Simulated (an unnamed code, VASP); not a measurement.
# Na3BiO3 (I-43m) in two plane-wave programs

One calculation is typed for both programs; each brings its own data sets. How far apart do they land? Of the first pair: The structure shown is the start of the unnamed-code relaxation below; VASP solves that cell, so the two are compared at the walk's first step.

Program: the unnamed code. Level of theory: plane waves, with VASP 6.6.1 beside it; LDA. Results are calculated unless marked as measured.

### 1. Set-up

The structure is cubic, space group I-43m (No. 217). Conventional cell: a = 9.593 Å, b = 9.593 Å, c = 9.593 Å, α = 90.00°, β = 90.00°, γ = 90.00°. Nearest to Na lie 5 O at 2.31 to 2.45 Å. Bi has 3 O at 2.08 Å nearest. Nearest to O lie 1 Bi at 2.08 Å and 5 Na at 2.31 to 2.45 Å. Farther neighbours and most contacts between anions are not listed.

### 2. The unnamed code: relaxation, LDA

The unnamed code runs on its default PAW (the set named soft_2) files.

The two programs are compared at the cell with which this relaxation starts, whose forces are those of its first step.

Input file input.yaml:

```yaml
crystal:
  lattice:
    - [-4.7963407, 4.7963407, 4.7963407]
    - [4.7963407, -4.7963407, 4.7963407]
    - [4.7963407, 4.7963407, -4.7963407]
  atoms:
    - { symbol: Na, position: [0.24648401, 0.72120874, 0.72120874] }
    - { symbol: Na, position: [0.72120874, 0.72120874, 0.24648401] }
    - { symbol: Na, position: [0.72120874, 0.24648401, 0.72120874] }
    - { symbol: Na, position: [1.0, 0.52527527, 0.27879126] }
    - { symbol: Na, position: [1.0, 0.27879126, 0.52527527] }
    - { symbol: Na, position: [0.75351599, 0.47472473, 0.47472473] }
    - { symbol: Na, position: [0.47472473, 0.47472473, 0.75351599] }
    - { symbol: Na, position: [0.52527527, 0.27879126, 1.0] }
    - { symbol: Na, position: [0.27879126, 1.0, 0.52527527] }
    - { symbol: Na, position: [0.52527527, 1.0, 0.27879126] }
    - { symbol: Na, position: [0.47472473, 0.75351599, 0.47472473] }
    - { symbol: Na, position: [0.27879126, 0.52527527, 1.0] }
    - { symbol: Bi, position: [1.0, 0.71643623, 1.0] }
    - { symbol: Bi, position: [1.0, 1.0, 0.71643623] }
    - { symbol: Bi, position: [0.28356377, 0.28356377, 0.28356377] }
    - { symbol: Bi, position: [0.71643623, 1.0, 1.0] }
    - { symbol: O, position: [0.48559043, 0.25645251, 0.48559043] }
    - { symbol: O, position: [0.25645251, 0.48559043, 0.48559043] }
    - { symbol: O, position: [0.48559043, 0.48559043, 0.25645251] }
    - { symbol: O, position: [0.51440957, 0.77086208, 0.0] }
    - { symbol: O, position: [0.77086208, 0.0, 0.51440957] }
    - { symbol: O, position: [0.51440957, 0.0, 0.77086208] }
    - { symbol: O, position: [0.22913792, 0.74354749, 0.22913792] }
    - { symbol: O, position: [0.77086208, 0.51440957, 0.0] }
    - { symbol: O, position: [0.0, 0.51440957, 0.77086208] }
    - { symbol: O, position: [0.22913792, 0.22913792, 0.74354749] }
    - { symbol: O, position: [0.74354749, 0.22913792, 0.22913792] }
    - { symbol: O, position: [0.0, 0.77086208, 0.51440957] }
basis:
  ecutwfc: 420
  xc_grid: 2
hamiltonian:
  xc: lda
kpoints:
  mp_grid: { grid: [4, 4, 4] }
scf:
  occupations: { method: fermi_dirac, width: 0.01 }
  max_iter: 150
output:
  forces: true
  stress: true
relax:
  f_tol: 0.01
  max_steps: 60
  cell: {}
checkpoint:
  write: "../lda.run"
  compress: false
  write_wavefunctions: false
  write_every: 100000
```

The run is started by

```console
$ dft run input.yaml --threads 4 --pin off --max-ram 5652MiB --backend cpu --events-out ev --progress --plain --runs-dir out
```

Numbers of over 12 decimals in the logs are rounded to 6 here.

The program printed:

```text
Engine: dft, aarch64-unknown-linux-gnu
Pseudopotentials: kind: paw
Pseudopotential: Na, paw, valence charge 9, recommended cutoff 420 eV (normal), Na.paw
Pseudopotential: Bi, paw, valence charge 15, recommended cutoff 420 eV (normal), Bi.paw
Pseudopotential: O, paw, valence charge 6, recommended cutoff 420 eV (normal), O.paw
Functional definition: SPW92
  exchange = slater_x
  correlation = pw_c
Crystal: 28 atoms, lattice volume = 441.357 Å³
Basis set: ecut = 420 eV, 8589 PW (Γ), exchange–correlation on 120×120×120 points (8 copies of the dense FFT grid, shifted against one another)
Bands: 148, of which v1, the nominal top of the filled ones, is band 120 counted from 1 (119 counted from 0)
Symmetry: 24 space group operations
Space group: I-43m (ITA 217), of the structure as read, at distance tolerance 7.6e-5 Å
k-points: 8 of 64 (time reversal used)
Non-local potential: Na, projectors of the file, l = 0: 3, l = 1: 2, l = 2: 1
Non-local potential: Bi, projectors of the file, l = 0: 2, l = 1: 2, l = 2: 2, l = 3: 2
Non-local potential: O, projectors of the file, l = 0: 2, l = 1: 2, l = 2: 1
PAW form: soft (Blöchl's): semilocal exchange-correlation on the pseudo side does not see the compensation charge
PAW frozen core: Na, regenerated for the run's functional, and the local potential with it (the file was generated under x = pbe(κ = 0.804, μ = 0.219515), c = pbe(β = 0.066725))
PAW frozen core: Bi, regenerated for the run's functional, and the local potential with it (the file was generated under x = pbe(κ = 0.804, μ = 0.219515), c = pbe(β = 0.066725))
PAW frozen core: O, regenerated for the run's functional, and the local potential with it (the file was generated under x = pbe(κ = 0.804, μ = 0.219515), c = pbe(β = 0.066725))
PAW one-centre angular grid: Na, 110 points (default); XC on 64 Gauss nodes
PAW one-centre angular grid: Bi, 590 points (default); XC on 64 Gauss nodes
PAW one-centre angular grid: O, 110 points (default); XC on 64 Gauss nodes
Initial density: superposition of atomic densities (neutral atoms: chi_scale 0, normalization atom), corrected by the library's trained network
Initial wavefunctions: pseudopotential atomic-orbital guess
Functional: x = slater, c = lda
SCF iter   1: F=—  HF=-72616.408924 eV  |F-HF|=—  |Δ(HF+E_count)|=         —  Δρ=1.54e-2  dr2=1.01e0  ethr=1.77e-3  ⟨swp⟩=6.0  Hψ=5015  notcnv=0  defer=20
preconditioner: auto → Resta (q_TF=auto, 2.465 Å⁻¹)  ε∞=2.7  [insulator: Δε(μ)=2.771 eV  Ē_g=20.105 eV  σ=0.010 eV  W_gap=1.00  n_scr=134 (ndim 8)  ℏωp=26.0 eV  f_vac=0.098  D(μ)=0.00/eV (n_scr^D=0)  ε∞_Penn≈2.7]
SCF iter   2: F=—  HF=-72616.192693 eV  |F-HF|=—  |Δ(HF+E_count)|=   2.16e-1  Δρ=7.57e-3  dr2=1.92e-1  ethr=4.21e-4  ⟨swp⟩=2.1  Hψ=1801  notcnv=0  defer=178
SCF iter   3: F=—  HF=-72616.149002 eV  |F-HF|=—  |Δ(HF+E_count)|=   4.37e-2  Δρ=1.95e-3  dr2=1.13e-2  ethr=7.99e-5  ⟨swp⟩=2.0  Hψ=1461  notcnv=0  defer=178
SCF iter   4: F=—  HF=-72616.146116 eV  |F-HF|=—  |Δ(HF+E_count)|=   2.89e-3  Δρ=4.81e-4  dr2=7.88e-4  ethr=4.70e-6  ⟨swp⟩=2.0  Hψ=1755  notcnv=0  defer=178
SCF iter   5: F=—  HF=-72616.146149 eV  |F-HF|=—  |Δ(HF+E_count)|=   3.25e-5  Δρ=6.36e-5  dr2=2.87e-5  ethr=3.28e-7  ⟨swp⟩=2.0  Hψ=1318  notcnv=0  defer=178
SCF iter   6: F=—  HF=-72616.146649 eV  |F-HF|=—  |Δ(HF+E_count)|=   5.00e-4  Δρ=2.14e-5  dr2=2.65e-6  ethr=1.20e-8  ⟨swp⟩=2.4  Hψ=1803  notcnv=0  defer=178
SCF iter   7: F=—  HF=-72616.146650 eV  |F-HF|=—  |Δ(HF+E_count)|=   6.39e-7  Δρ=4.60e-6  dr2=1.47e-7  ethr=1.10e-9  ⟨swp⟩=2.0  Hψ=1852  notcnv=0  defer=178
SCF iter   8: F=-72616.146650 eV  HF=-72616.146650 eV  |F-HF|=1.19e-9  |Δ(HF+E_count)|=   2.73e-8  Δρ=1.53e-6  dr2=1.05e-8  ethr=4.17e-11  ⟨swp⟩=4.0  Hψ=3456  notcnv=0
SCF 1 converged in 8 iterations: F = -72616.146650 eV  dr2 = 1.05e-8
  greatest PAW one-centre occupation: 0.999 electrons in one spin orbital (limit 2), on the Na atom at site 10 (counted from 0), in its partial waves of l = 0
relax step   1: F+E_penalty+E_count = -72616.14664972 eV  Δ(F+E_penalty+E_count) = +0.000e0 eV  max|allowed force component| = 2.986e-1 eV/Å  Δτ_max = 0.0000 Å  P = -3.035 GPa  Ω = 441.357 Å³  (8 SCF iters, dr2 threshold 1.00e-7 eV, accepted)
[...]
relax step   7: F+E_penalty+E_count = -72616.34872663 eV  Δ(F+E_penalty+E_count) = -5.643e-3 eV  max|allowed force component| = 2.405e-3 eV/Å  Δτ_max = 0.0023 Å  P = +0.008 GPa  Ω = 419.139 Å³  energy of the carried Pulay correction = +4.725e-3 eV  (6 SCF iters, dr2 threshold 1.01e-7 eV, accepted)
[...]
relax step   8: F+E_penalty+E_count = -72616.34381020 eV  Δ(F+E_penalty+E_count) = +4.916e-3 eV  max|allowed force component| = 2.283e-3 eV/Å  Δτ_max = 0.0000 Å  P = -0.002 GPa  Ω = 419.139 Å³  stress off target by 2.14e-3 GPa  SCF on the basis re-selected at this cell (its energy is not comparable with the rows above)  (5 SCF iters)
basis re-selected at this cell: Δ(F+E_penalty+E_count) = +4.916e-3 eV, ΔP = -0.010 GPa vs the last step (what re-selecting the basis moved, of the pressure what is left beyond the Pulay correction that the steps carried, after the strain that the cell walked since its last selection, with what the two solves' SCF thresholds leave and, on support functions, any second-order correction that the steps lacked; it is no m [...]
SCF converged after 5 iterations
Free energy (F): -72616.343810 eV
Harris-Foulkes:  -72616.343810 eV  (|F-HF|=1.46e-11)
Internal energy: -72616.343810 eV  (E = F + TS)
E sigma→0 (E₀):  -72616.343810 eV
Fermi energy:    6.703455 eV
--- Per-component energies (eV) ---
  E_band       = -2843.295960
  E_kinetic    = 4764.168769
  E_local      = -24949.554172  (includes V_loc(G=0)·N_el)
  E_nonlocal   = 4274.719560
  E_hartree    = 8730.114110
  E_xc         = -1936.764217
  E_vxc        = -2302.906635  (∫ρ·V_xc dr)
  E_paw        = -46119.430814  (= ΣΔE_a)
  E_vpaw       = -2089.979238  (= ΣTr[D̂ρ^β])
  E_aug_tail   = 0.027812  (compensation charges beyond the density's cutoff)
  E_ewald      = -17382.459057
  E_core_change = 2.834199  (= ΣΔE_core)
  E_smearing   = -0.000000  (= −TS)
  E_closure    = -0.000000  (closes the sum)
  Σ components = -72616.343810   (vs F -72616.343810, Δ=0.00e0)
--- Forces (eV/Å), atoms counted from 1 ---
  atom   1  Na     0.00018527     0.00153302     0.00153302
  atom   2  Na     0.00153302     0.00153302     0.00018527
  atom   3  Na     0.00153302     0.00018527     0.00153302
  atom   4  Na    -0.00018527    -0.00153302     0.00153302
  atom   5  Na    -0.00018527     0.00153302    -0.00153302
  atom   6  Na     0.00018527    -0.00153302    -0.00153302
  atom   7  Na    -0.00153302    -0.00153302     0.00018527
  atom   8  Na    -0.00153302     0.00153302    -0.00018527
  atom   9  Na     0.00153302    -0.00018527    -0.00153302
  atom  10  Na    -0.00153302    -0.00018527     0.00153302
  atom  11  Na    -0.00153302     0.00018527    -0.00153302
  atom  12  Na     0.00153302    -0.00153302    -0.00018527
  atom  13  Bi     0.00181295    -0.00181295     0.00181295
  atom  14  Bi     0.00181295     0.00181295    -0.00181295
  atom  15  Bi    -0.00181295    -0.00181295    -0.00181295
  atom  16  Bi    -0.00181295     0.00181295     0.00181295
  atom  17  O      0.00096382     0.00228300     0.00096382
  atom  18  O      0.00228300     0.00096382     0.00096382
  atom  19  O      0.00096382     0.00096382     0.00228300
  atom  20  O      0.00096382    -0.00096382    -0.00228300
  atom  21  O     -0.00096382    -0.00228300     0.00096382
  atom  22  O      0.00096382    -0.00228300    -0.00096382
  atom  23  O     -0.00096382     0.00228300    -0.00096382
  atom  24  O     -0.00096382     0.00096382    -0.00228300
  atom  25  O     -0.00228300     0.00096382    -0.00096382
  atom  26  O     -0.00096382    -0.00096382     0.00228300
  atom  27  O      0.00228300    -0.00096382    -0.00096382
  atom  28  O     -0.00228300    -0.00096382     0.00096382
  max |Σ_I F_I| component: 9.54e-18 eV/Å
--- Stress (GPa, compression-positive) ---
       -0.002140      -0.000000       0.000000
       -0.000000      -0.002140      -0.000000
       -0.000000      -0.000000      -0.002140
  P = ⅓ Tr σ = -0.0021 GPa (-0.021 kbar)
--- Relaxed structure (6 steps of the walk, 6 accepted, 2 SCFs on fresh bases) ---
  F+E_penalty+E_count = -72616.34381020 eV   max|allowed force component| = 2.283e-3 eV/Å   (the final SCF, on the basis selected at the relaxed cell)
  cell:  # Å, volume = 419.1390 Å³
    - [-4.714468, 4.714468, 4.714468]
    - [4.714468, -4.714468, 4.714468]
    - [4.714468, 4.714468, -4.714468]
  atoms:
    - { symbol: Na, position: [0.246262, 0.720910, 0.720910] }
    - { symbol: Na, position: [0.720910, 0.720910, 0.246262] }
    - { symbol: Na, position: [0.720910, 0.246262, 0.720910] }
    - { symbol: Na, position: [1.0, 0.525352, 0.279090] }
    - { symbol: Na, position: [1.0, 0.279090, 0.525352] }
    - { symbol: Na, position: [0.753738, 0.474648, 0.474648] }
    - { symbol: Na, position: [0.474648, 0.474648, 0.753738] }
    - { symbol: Na, position: [0.525352, 0.279090, 1.0] }
    - { symbol: Na, position: [0.279090, 1.0, 0.525352] }
    - { symbol: Na, position: [0.525352, 1.0, 0.279090] }
    - { symbol: Na, position: [0.474648, 0.753738, 0.474648] }
    - { symbol: Na, position: [0.279090, 0.525352, 1.0] }
    - { symbol: Bi, position: [1.0, 0.719613, 1.0] }
    - { symbol: Bi, position: [1.0, 1.0, 0.719613] }
    - { symbol: Bi, position: [0.280387, 0.280387, 0.280387] }
    - { symbol: Bi, position: [0.719613, 1.0, 1.0] }
    - { symbol: O, position: [0.484508, 0.254868, 0.484508] }
    - { symbol: O, position: [0.254868, 0.484508, 0.484508] }
    - { symbol: O, position: [0.484508, 0.484508, 0.254868] }
    - { symbol: O, position: [0.515492, 0.770359, 0.0] }
    - { symbol: O, position: [0.770359, 0.0, 0.515492] }
    - { symbol: O, position: [0.515492, 0.0, 0.770359] }
    - { symbol: O, position: [0.229641, 0.745132, 0.229641] }
    - { symbol: O, position: [0.770359, 0.515492, 0.0] }
    - { symbol: O, position: [0.0, 0.515492, 0.770359] }
    - { symbol: O, position: [0.229641, 0.229641, 0.745132] }
    - { symbol: O, position: [0.745132, 0.229641, 0.229641] }
    - { symbol: O, position: [0.0, 0.770359, 0.515492] }
```

Run time: 2.8 min. Hardware: 4 threads of Arm Neoverse N1, shared host; peak memory 1.6 GiB.

In the SCF lines HF is the Harris–Foulkes energy and dr2 the Hartree energy of the density residual, in eV; the loop may stop once dr2 is under the threshold and the program's other checks hold. Hψ counts applications of the Hamiltonian.

(Part 1 of 3 ends here.)

[Lines on the potential files, build, host, timing and source positions are cut from VASP's logs without a mark.]

[Logs are printed without paths, hosts, clocks, repeated set-up lines and the standing remarks that a program may print on its own settings, such as how far it seeks lower states.]

[Hosts, paths, dates, database ids (printed as entryN), source tags and the programs' standing remarks are cut or masked in the printed files.]

[VASP runs that did not converge can be left out without a line of their own.]
